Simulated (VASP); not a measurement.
# Hg4Pt (Im-3m) in VASP: further runs

The runs below take Hg4Pt through single point, with r2SCAN.

Program: VASP 6.6.1. These are calculated values, not measurements. Logs are shortened: lines on timing, memory, paths and dates and some standing lists are left out, and cuts for length are marked.

## Step 1: The cell of the first run

It takes space group Im-3m (No. 229, cubic). The conventional cell has a = 6.326 Å, b = 6.326 Å, c = 6.326 Å, α = 90.00°, β = 90.00°, γ = 90.00°. Within 3.6 Å of Hg (site symmetry -3m) lie 2 Pt at 2.74 Å and 6 Hg at 3.16 Å. Pt (site symmetry m-3m) has 8 Hg at 2.74 Å within 3.6 Å.

## Step 2: Single point, r2SCAN

Contents of POSCAR:

```
Hg4Pt
1.0
   -3.1627744200      3.1627744200      3.1627744200
    3.1627744200     -3.1627744200      3.1627744200
    3.1627744200      3.1627744200     -3.1627744200
Hg Pt
4 1
Direct
    0.5000000000      0.5000000000      0.5000000000
    0.5000000000      0.0000000000      0.0000000000
    0.0000000000      0.0000000000      0.5000000000
    0.0000000000      0.5000000000      0.0000000000
    0.0000000000      0.0000000000      0.0000000000
```

Contents of INCAR.step1:

```
SYSTEM = Hg4Pt
  PREC = Accurate
  ENCUT = 520
  ISMEAR = -1
  SIGMA = 0.1
  LREAL = .FALSE.
  LASPH = .TRUE.
  NELM = 100
  NBANDS = 37
  GGA = PE
  ALGO = Normal
  EDIFF = 1E-4
  LWAVE = .TRUE.
  LCHARG = .FALSE.
```

Contents of INCAR.step2:

```
SYSTEM = Hg4Pt
  PREC = Accurate
  ENCUT = 520
  EDIFF = 1E-6
  ISMEAR = -1
  SIGMA = 0.1
  LREAL = .FALSE.
  LASPH = .TRUE.
  NELM = 100
  ALGO = Normal
  ISIF = 2
  LWAVE = .FALSE.
  LCHARG = .FALSE.
  METAGGA = R2SCAN
  LMIXTAU = .TRUE.
  NBANDS = 37
  ISTART = 1
```

Contents of KPOINTS:

```
regular mesh
0
G
  8 8 8
  0 0 0
```

Potentials or basis: VASP PAW PBE potentials, release 64 (Hg, Pt).

Launch:

```sh
> cat potpaw_PBE.64/Hg/POTCAR potpaw_PBE.64/Pt/POTCAR > POTCAR
> cp INCAR.step1 INCAR
> mpirun -np 1 vasp_std > vasp.out
> cp INCAR.step2 INCAR
> mpirun -np 1 vasp_std > vasp.out
```

OUTCAR:

```text
SYSTEM = Hg4Pt
   PREC = Accurate
   ENCUT = 520
   EDIFF = 1E-6
   ISMEAR = -1
   LREAL = .FALSE.
   LASPH = .TRUE.
   NELM = 100
   ISIF = 2
   METAGGA = R2SCAN
   ISTART = 1

 ion  position               nearest neighbor table
   1  0.500  0.500  0.500-   5 2.74   5 2.74   4 3.16   2 3.16   2 3.16   4 3.16   3 3.16   3 3.16

   2  0.500  0.000  0.000-   5 2.74   5 2.74   4 3.16   1 3.16   1 3.16   3 3.16   3 3.16   4 3.16

   3  0.000  0.000  0.500-   5 2.74   5 2.74   4 3.16   1 3.16   2 3.16   4 3.16   2 3.16   1 3.16

   4  0.000  0.500  0.000-   5 2.74   5 2.74   3 3.16   1 3.16   2 3.16   3 3.16   1 3.16   2 3.16

   5  0.000  0.000  0.000-   1 2.74   2 2.74   3 2.74   4 2.74   3 2.74   4 2.74   2 2.74   1 2.74

  LATTYP: Found a body centered cubic cell.
 ALAT       =     6.3255488400

  Lattice vectors:

 A1 = (  -3.1627744200,   3.1627744200,   3.1627744200)
 A2 = (   3.1627744200,  -3.1627744200,   3.1627744200)
 A3 = (   3.1627744200,   3.1627744200,  -3.1627744200)

Analysis of symmetry for initial positions (statically):
=====================================================================
 Subroutine PRICEL returns:
 Original cell was already a primitive cell.

 Routine SETGRP: Setting up the symmetry group for a
 body centered cubic supercell.

 Subroutine GETGRP returns: Found 48 space group operations
 (whereof 48 operations were pure point group operations)
 out of a pool of 48 trial point group operations.

The static configuration has the point symmetry O_h .

Analysis of symmetry for dynamics (positions and initial velocities):
=====================================================================
 Subroutine PRICEL returns:
 Original cell was already a primitive cell.

 Routine SETGRP: Setting up the symmetry group for a
 body centered cubic supercell.

 Subroutine GETGRP returns: Found 48 space group operations
 (whereof 48 operations were pure point group operations)
 out of a pool of 48 trial point group operations.

The dynamic configuration has the point symmetry O_h .

 Subroutine INISYM returns: Found 48 space group operations
 (whereof 48 operations are pure point group operations),
 and found     1 'primitive' translations

----------------------------------------------------------------------------------------

                                     Primitive cell

  volume of cell :     126.5507

  direct lattice vectors                    reciprocal lattice vectors
    -3.162774420  3.162774420  3.162774420     0.000000000  0.158089049  0.158089049
     3.162774420 -3.162774420  3.162774420     0.158089049  0.000000000  0.158089049
     3.162774420  3.162774420 -3.162774420     0.158089049  0.158089049  0.000000000

  length of vectors
     5.478085988  5.478085988  5.478085988     0.223571677  0.223571677  0.223571677

  position of ions in fractional coordinates (direct lattice)
     0.500000000  0.500000000  0.500000000
     0.500000000  0.000000000  0.000000000
     0.000000000  0.000000000  0.500000000
     0.000000000  0.500000000  0.000000000
     0.000000000  0.000000000  0.000000000

  ion indices of the primitive-cell ions
   primitive index   ion index
                 1           1
                 2           2
                 3           3
                 4           4
                 5           5

----------------------------------------------------------------------------------------

 KPOINTS: regular mesh

Automatic generation of k-mesh.
 Grid dimensions read from file:
 generate k-points for:    8    8    8

 Generating k-lattice:

  Cartesian coordinates                     Fractional coordinates (reciprocal lattice)
     0.000000000  0.019761131  0.019761131     0.125000000  0.000000000  0.000000000
     0.019761131  0.000000000  0.019761131     0.000000000  0.125000000  0.000000000
     0.019761131  0.019761131  0.000000000     0.000000000  0.000000000  0.125000000

  Length of vectors
     0.027946460  0.027946460  0.027946460

  Shift w.r.t. Gamma in fractional coordinates (k-lattice)
     0.000000000  0.000000000  0.000000000

 Subroutine IBZKPT returns following result:
 ===========================================

 Found     29 irreducible k-points:

 Following reciprocal coordinates:
            Coordinates               Weight
  0.000000  0.000000  0.000000      1.000000
  0.125000  0.000000  0.000000     12.000000
  0.250000  0.000000  0.000000     12.000000
  0.375000  0.000000  0.000000     12.000000
  0.500000  0.000000  0.000000      6.000000
  0.125000  0.125000  0.000000     24.000000
[... 16 lines left out ...]
 -0.250000  0.250000  0.250000      6.000000
 -0.375000  0.375000  0.250000     24.000000
 [... further k-points ...]
   k-points           NKPTS =     29   k-points in BZ     NKDIM =     29   number of bands    NBANDS=     37
   number of dos      NEDOS =    301   number of ions     NIONS =      5
   total plane-waves  NPLWV =  74088
   dimension x,y,z NGX =    42 NGY =   42 NGZ =   42
   dimension x,y,z NGXF=    84 NGYF=   84 NGZF=   84
   ions per type =               4   1
   NGX,Y,Z   is equivalent  to a cutoff of  12.75, 12.75, 12.75 a.u.
   NGXF,Y,Z  is equivalent  to a cutoff of  25.49, 25.49, 25.49 a.u.
 SYSTEM =  Hg4Pt
   PREC   = accura    normal or accurate (medium, high low for compatibility)
   ISTART =      1    job   : 0-new  1-cont  2-samecut
   ICHARG =      0    charge: 1-file 2-atom 10-const
   ISPIN  =      1    spin polarized calculation?
   LNONCOLLINEAR =      F non collinear calculations
   LSORBIT =      F    spin-orbit coupling
   LASPH  =      T    aspherical Exc in radial PAW
   ENCUT  =  520.0 eV  38.22 Ry    6.18 a.u.  10.19 10.19 10.19*2*pi/ulx,y,z
   NELM   =    100;   NELMIN=  2; NELMDL=  0     # of ELM steps
   EDIFF  = 0.1E-05   stopping-criterion for ELM
   LREAL  =      F    real-space projection
[... 7 lines left out ...]
   TEBEG  =    0.0;   TEEND  =   0.0 temperature during run
   PSTRESS=    0.0 pullay stress
   NELECT =      58.0000    total number of electrons
   NUPDOWN=      -1.0000    fix difference up-down
   EMIN   =  10.00;   EMAX   =-10.00  energy-range for DOS
   EFERMI =   0.00;   METHOD = LEGACY
   ISMEAR =    -1;   SIGMA  =   0.10  broadening in eV -4-tet -1-fermi 0-gaus
   EFERMI_NEDOS =   21; number of points for ismear=-14 and -15
   IALGO  =     38    algorithm
   IMIX   =      4    mixing-type and parameters
     AMIX     =   0.40;   BMIX     =  1.00
     AMIX_MAG =   1.60;   BMIX_MAG =  1.00
  volume/ion in A,a.u.               =      25.31       170.80
  Fermi-wavevector in a.u.,A,eV,Ry     =   1.262203  2.385218 21.676216  1.593157
  Thomas-Fermi vector in A             =   2.395623
   LORBIT       =      0    0 simple, 1 ext, 2 COOP (PROOUT), +10 PAW based schemes
   METAGGA = R2SCAN    functional components
   LHFCALC =     F    Hartree Fock is set to
   AEXX    =    0.0000 exact exchange contribution
   IVDW    =     0    specifies the selected vdW correction
   LEPSILON=     F    determine dielectric tensor
   LRPA    =     F    only Hartree local field effects (RPA)
 non-spin polarized calculation
  energy-cutoff  :      520.00
  volume of cell :      126.55
 maximum number of plane-waves:      3463
 NGX is ok and might be reduce to    42
   NGX = 21   NGY = 21   NGZ = 21

 number of electron      57.9999988 magnetization

 Free energy of the ion-electron system (eV)
  ---------------------------------------------------
  ext. energy  EPLUGINS =         0.00000000
  ---------------------------------------------------
  free energy    TOTEN  =      -249.59777499 eV

  energy without entropy =     -249.57092473  energy(sigma->0) =     -249.58434986

 E-fermi :   2.9712     XC(G=0): -10.9418

 val. band max:        2.9519738373   @ k =   0.0000   0.0000   0.0000
 cond. band min:       3.0564357855   @ k =   0.1250   0.0000   0.0000
 fundamental gap:      0.1044619482
 Fermi energy:         2.9711846721

 k-point     1 :       0.0000    0.0000    0.0000
  band No.  band energies     occupation
      1      -6.7183      2.00000
      2      -5.6328      2.00000
      3      -5.6328      2.00000
      4      -5.4954      2.00000
      5      -5.4954      2.00000
      6      -5.4954      2.00000
[... 29 lines left out ...]
     36       7.0909      0.00000
     37       9.7451      0.00000

 k-point     2 :       0.1250    0.0000    0.0000
  band No.  band energies     occupation
      1      -6.6032      2.00000
      2      -5.5914      2.00000
      3      -5.5705      2.00000
      4      -5.4735      2.00000
      5      -5.4388      2.00000
      6      -5.4144      2.00000
[... 29 lines left out ...]
     36       7.6585      0.00000
     37       9.9489      0.00000

 k-point     3 :       0.2500    0.0000    0.0000
  band No.  band energies     occupation
      1      -6.3136      2.00000
      2      -5.4845      2.00000
      3      -5.3989      2.00000
      4      -5.3887      2.00000
      5      -5.2856      2.00000
      6      -5.1881      2.00000
[... 29 lines left out ...]
     36       8.8043      0.00000
     37       9.7164      0.00000

 k-point     4 :       0.3750    0.0000    0.0000
  band No.  band energies     occupation
      1      -6.0406      2.00000
      2      -5.3263      2.00000
      3      -5.2901      2.00000
      4      -5.1073      2.00000
      5      -5.1041      2.00000
      6      -4.8681      2.00000
[... 29 lines left out ...]
     36       8.5209      0.00000
     37       8.5860      0.00000
[... 683 lines left out ...]
      1      -5.5068      2.00000
      2      -4.8916      2.00000
      3      -4.8916      2.00000
      4      -4.8916      2.00000
      5      -4.7598      2.00000
      6      -4.7598      2.00000
[... 29 lines left out ...]
     36       8.4308      0.00000
     37       8.9478      0.00000

 k-point    23 :      -0.2500    0.2500    0.2500
  band No.  band energies     occupation
      1      -5.9515      2.00000
      2      -5.4361      2.00000
      3      -5.3657      2.00000
      4      -5.3657      2.00000
      5      -5.1435      2.00000
      6      -5.0418      2.00000
[... 29 lines left out ...]
     36       9.6296      0.00000
     37       9.6296      0.00000

 k-point    24 :      -0.3750    0.3750    0.2500
  band No.  band energies     occupation
      1      -5.6921      2.00000
      2      -5.3492      2.00000
      3      -5.2962      2.00000
      4      -5.2694      2.00000
      5      -5.0073      2.00000
      6      -4.9654      2.00000
[... 29 lines left out ...]
     36      10.7716      0.00000
     37      11.0300      0.00000

 [... further k-points ...]

------------------------ aborting loop because EDIFF is reached ----------------------------------------

  FORCE on cell =-STRESS in cart. coord.  units (eV):
  Direction    XX          YY          ZZ          XY          YZ          ZX
  --------------------------------------------------------------------------------------
  -------------------------------------------------------------------------------------
  Total       -0.6015835     -0.6015835     -0.6015835     -0.0000000      0.0000000     -0.0000000
  in kB       -7.6162611     -7.6162611     -7.6162611     -0.0000000      0.0000000     -0.0000000
  external PRESSURE =      -7.6162611 kB  Pullay stress =       0.0000000 kB

 VOLUME and BASIS-vectors are now :
 -----------------------------------------------------------------------------
  energy-cutoff  :      520.00
  volume of cell :      126.55
      direct lattice vectors                 reciprocal lattice vectors
    -3.162774420  3.162774420  3.162774420     0.000000000  0.158089049  0.158089049
     3.162774420 -3.162774420  3.162774420     0.158089049  0.000000000  0.158089049
     3.162774420  3.162774420 -3.162774420     0.158089049  0.158089049  0.000000000

 POSITION                                       TOTAL-FORCE (eV/Angst)
 -----------------------------------------------------------------------------------
      1.58139      1.58139      1.58139         0.000000     -0.000000      0.000000
     -1.58139      1.58139      1.58139        -0.000000     -0.000000     -0.000000
      1.58139      1.58139     -1.58139         0.000000     -0.000000      0.000000
      1.58139     -1.58139      1.58139         0.000000      0.000000     -0.000000
      0.00000      0.00000      0.00000         0.000000     -0.000000     -0.000000
 -----------------------------------------------------------------------------------
    total drift:                               -0.000000     -0.000000      0.000000

  FREE ENERGIE OF THE ION-ELECTRON SYSTEM (eV)
  ---------------------------------------------------
  free  energy   TOTEN  =      -249.5977749946 eV

  energy  without entropy=     -249.5709247311  energy(sigma->0) =     -249.58434986
```

Wall time 4 min (1 thread of Intel Xeon 6975P-C (Granite Rapids), shared host); peak memory 0.35 GiB.

What came out:

```yaml
Free_energy: -249.5978 eV
Pressure: -0.8 GPa
Band_gap_on_the_k_mesh: zero (bands 29 and 30 overlap by 0.63 eV)
```

Levels at points of the mesh, in eV from the Fermi level:
| k point | band 26 | band 27 | band 28 | band 29 | band 30 | band 31 | band 32 | band 33 |
| --- | --- | --- | --- | --- | --- | --- | --- | --- |
| (0.00, 0.00, 0.00) | -2.49 | -0.02 | -0.02 | -0.02 | 1.18 | 1.18 | 1.18 | 1.37 |
| (0.50, 0.00, 0.00) | -2.84 | -2.77 | -2.74 | 0.13 | 0.41 | 1.11 | 3.47 | 4.37 |
| (0.50, 0.50, 0.50) | -3.94 | -3.81 | -3.81 | -3.81 | -0.45 | -0.45 | 2.40 | 5.13 |

Caveat: the PAW data sets were made with another functional, which shifts forces and pressure a little; spin-orbit coupling is left out, which moves the levels of the heavy elements.

## Step 3: Single point, r2SCAN

This run uses another cell than the first one, of 25.81 Å³/atom.

POSCAR, as its differences from that of step 2:

```diff
@@ -2,5 +2,5 @@
 1.0
-   -3.1627744200      3.1627744200      3.1627744200
-    3.1627744200     -3.1627744200      3.1627744200
-    3.1627744200      3.1627744200     -3.1627744200
+   -3.1833124900      3.1833124900      3.1833124900
+    3.1833124900     -3.1833124900      3.1833124900
+    3.1833124900      3.1833124900     -3.1833124900
 Hg Pt
```

Contents of INCAR.step1:

```
SYSTEM = Hg4Pt
  PREC = Accurate
  ENCUT = 520
  ISMEAR = -1
  SIGMA = 0.1
  LREAL = .False.
  LASPH = .True.
  NELM = 80
  NBANDS = 37
  GGA = PE
  ALGO = Normal
  EDIFF = 1E-4
  LWAVE = .True.
  LCHARG = .False.
```

Contents of INCAR.step2:

```
SYSTEM = Hg4Pt
  PREC = Accurate
  ENCUT = 520
  EDIFF = 1E-6
  ISMEAR = -1
  SIGMA = 0.1
  LREAL = .False.
  LASPH = .True.
  NELM = 80
  ALGO = Normal
  ISIF = 2
  LWAVE = .False.
  LCHARG = .False.
  METAGGA = R2SCAN
  LMIXTAU = .True.
  NBANDS = 37
  ISTART = 1
```

Contents of KPOINTS:

```
regular mesh
0
Gamma
  8 8 8
  0 0 0
```

Potentials or basis: VASP PAW PBE potentials, release 64 (Hg, Pt).

Launch:

```sh
> cat potpaw_PBE.64/Hg/POTCAR potpaw_PBE.64/Pt/POTCAR > POTCAR
> cp INCAR.step1 INCAR
> mpirun -np 1 vasp_std > vasp.out
> cp INCAR.step2 INCAR
> mpirun -np 1 vasp_std > vasp.out
```

It took 3.5 min on 1 thread of Intel Xeon 6975P-C (Granite Rapids), shared host; peak memory 0.35 GiB.

Results (log left out):

* Free energy: -249.5770 eV
* Pressure: -2.0 GPa
* Band gap on the k mesh: zero (bands 29 and 30 overlap by 0.62 eV)

Levels at points of the mesh, in eV from the Fermi level:
| k point | band 25 | band 26 | band 27 | band 28 | band 29 | band 30 | band 31 | band 32 | band 33 | band 34 |
| --- | --- | --- | --- | --- | --- | --- | --- | --- | --- | --- |
| (0.00, 0.00, 0.00) | -2.49 | -2.49 | -0.01 | -0.01 | -0.01 | 1.19 | 1.19 | 1.19 | 1.24 | 1.24 |
| (0.50, 0.00, 0.00) | -3.36 | -2.83 | -2.77 | -2.76 | 0.13 | 0.33 | 1.06 | 3.41 | 4.24 | 4.32 |
| (0.50, 0.50, 0.50) | -3.86 | -3.86 | -3.75 | -3.75 | -3.75 | -0.44 | -0.44 | 2.22 | 5.04 | 5.04 |

Caveat: the PAW data sets were made with another functional, which shifts forces and pressure a little; spin-orbit coupling is left out, which moves the levels of the heavy elements.

[end of part 1 of 2]

The gap in the log of VASP goes by the Fermi energy; the results here count the filled bands.